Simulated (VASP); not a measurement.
ScIn3, 4 atoms in the cell. The typed cell holds 4 atoms: a = 4.460 Å, b = 4.460 Å, c = 4.460 Å, α = 90.00°, β = 90.00°, γ = 90.00°.  The cell isn't the ideal one: atoms moved at random, drawn with an rms of 0.05 Å.

```yaml
Program: VASP 6.6.1
Task: single point
Functional: PBE
Potentials_or_basis: VASP PAW PBE potentials, release 64 (In_d, Sc_sv)
Cutoff: 520 eV
k_mesh: 6 × 6 × 6
Occupations: fermi-dirac, width 0.05 eV
Spin: no spin polarisation
Further_INCAR_settings: ALGO = Normal; EDIFF = 1e-07; NBANDS = 33
```

Potentials or basis: VASP PAW PBE potentials, release 64 (In_d, Sc_sv).

Command:

```sh
$ cat potpaw_PBE.64/In_d/POTCAR potpaw_PBE.64/Sc_sv/POTCAR > POTCAR
$ mpirun -np 1 vasp_std > vasp.out
```

Hardware: 1 thread of Intel(R) Xeon(R) Platinum 8488C (Sapphire Rapids) (shared host).

Q: How long does it take, and how much memory?

A: Run time: 4.5 min on 1 thread of Intel(R) Xeon(R) Platinum 8488C (Sapphire Rapids), with other jobs on the host, peak memory 0.4 GiB. Counts: scf iterations 16, k points 112.
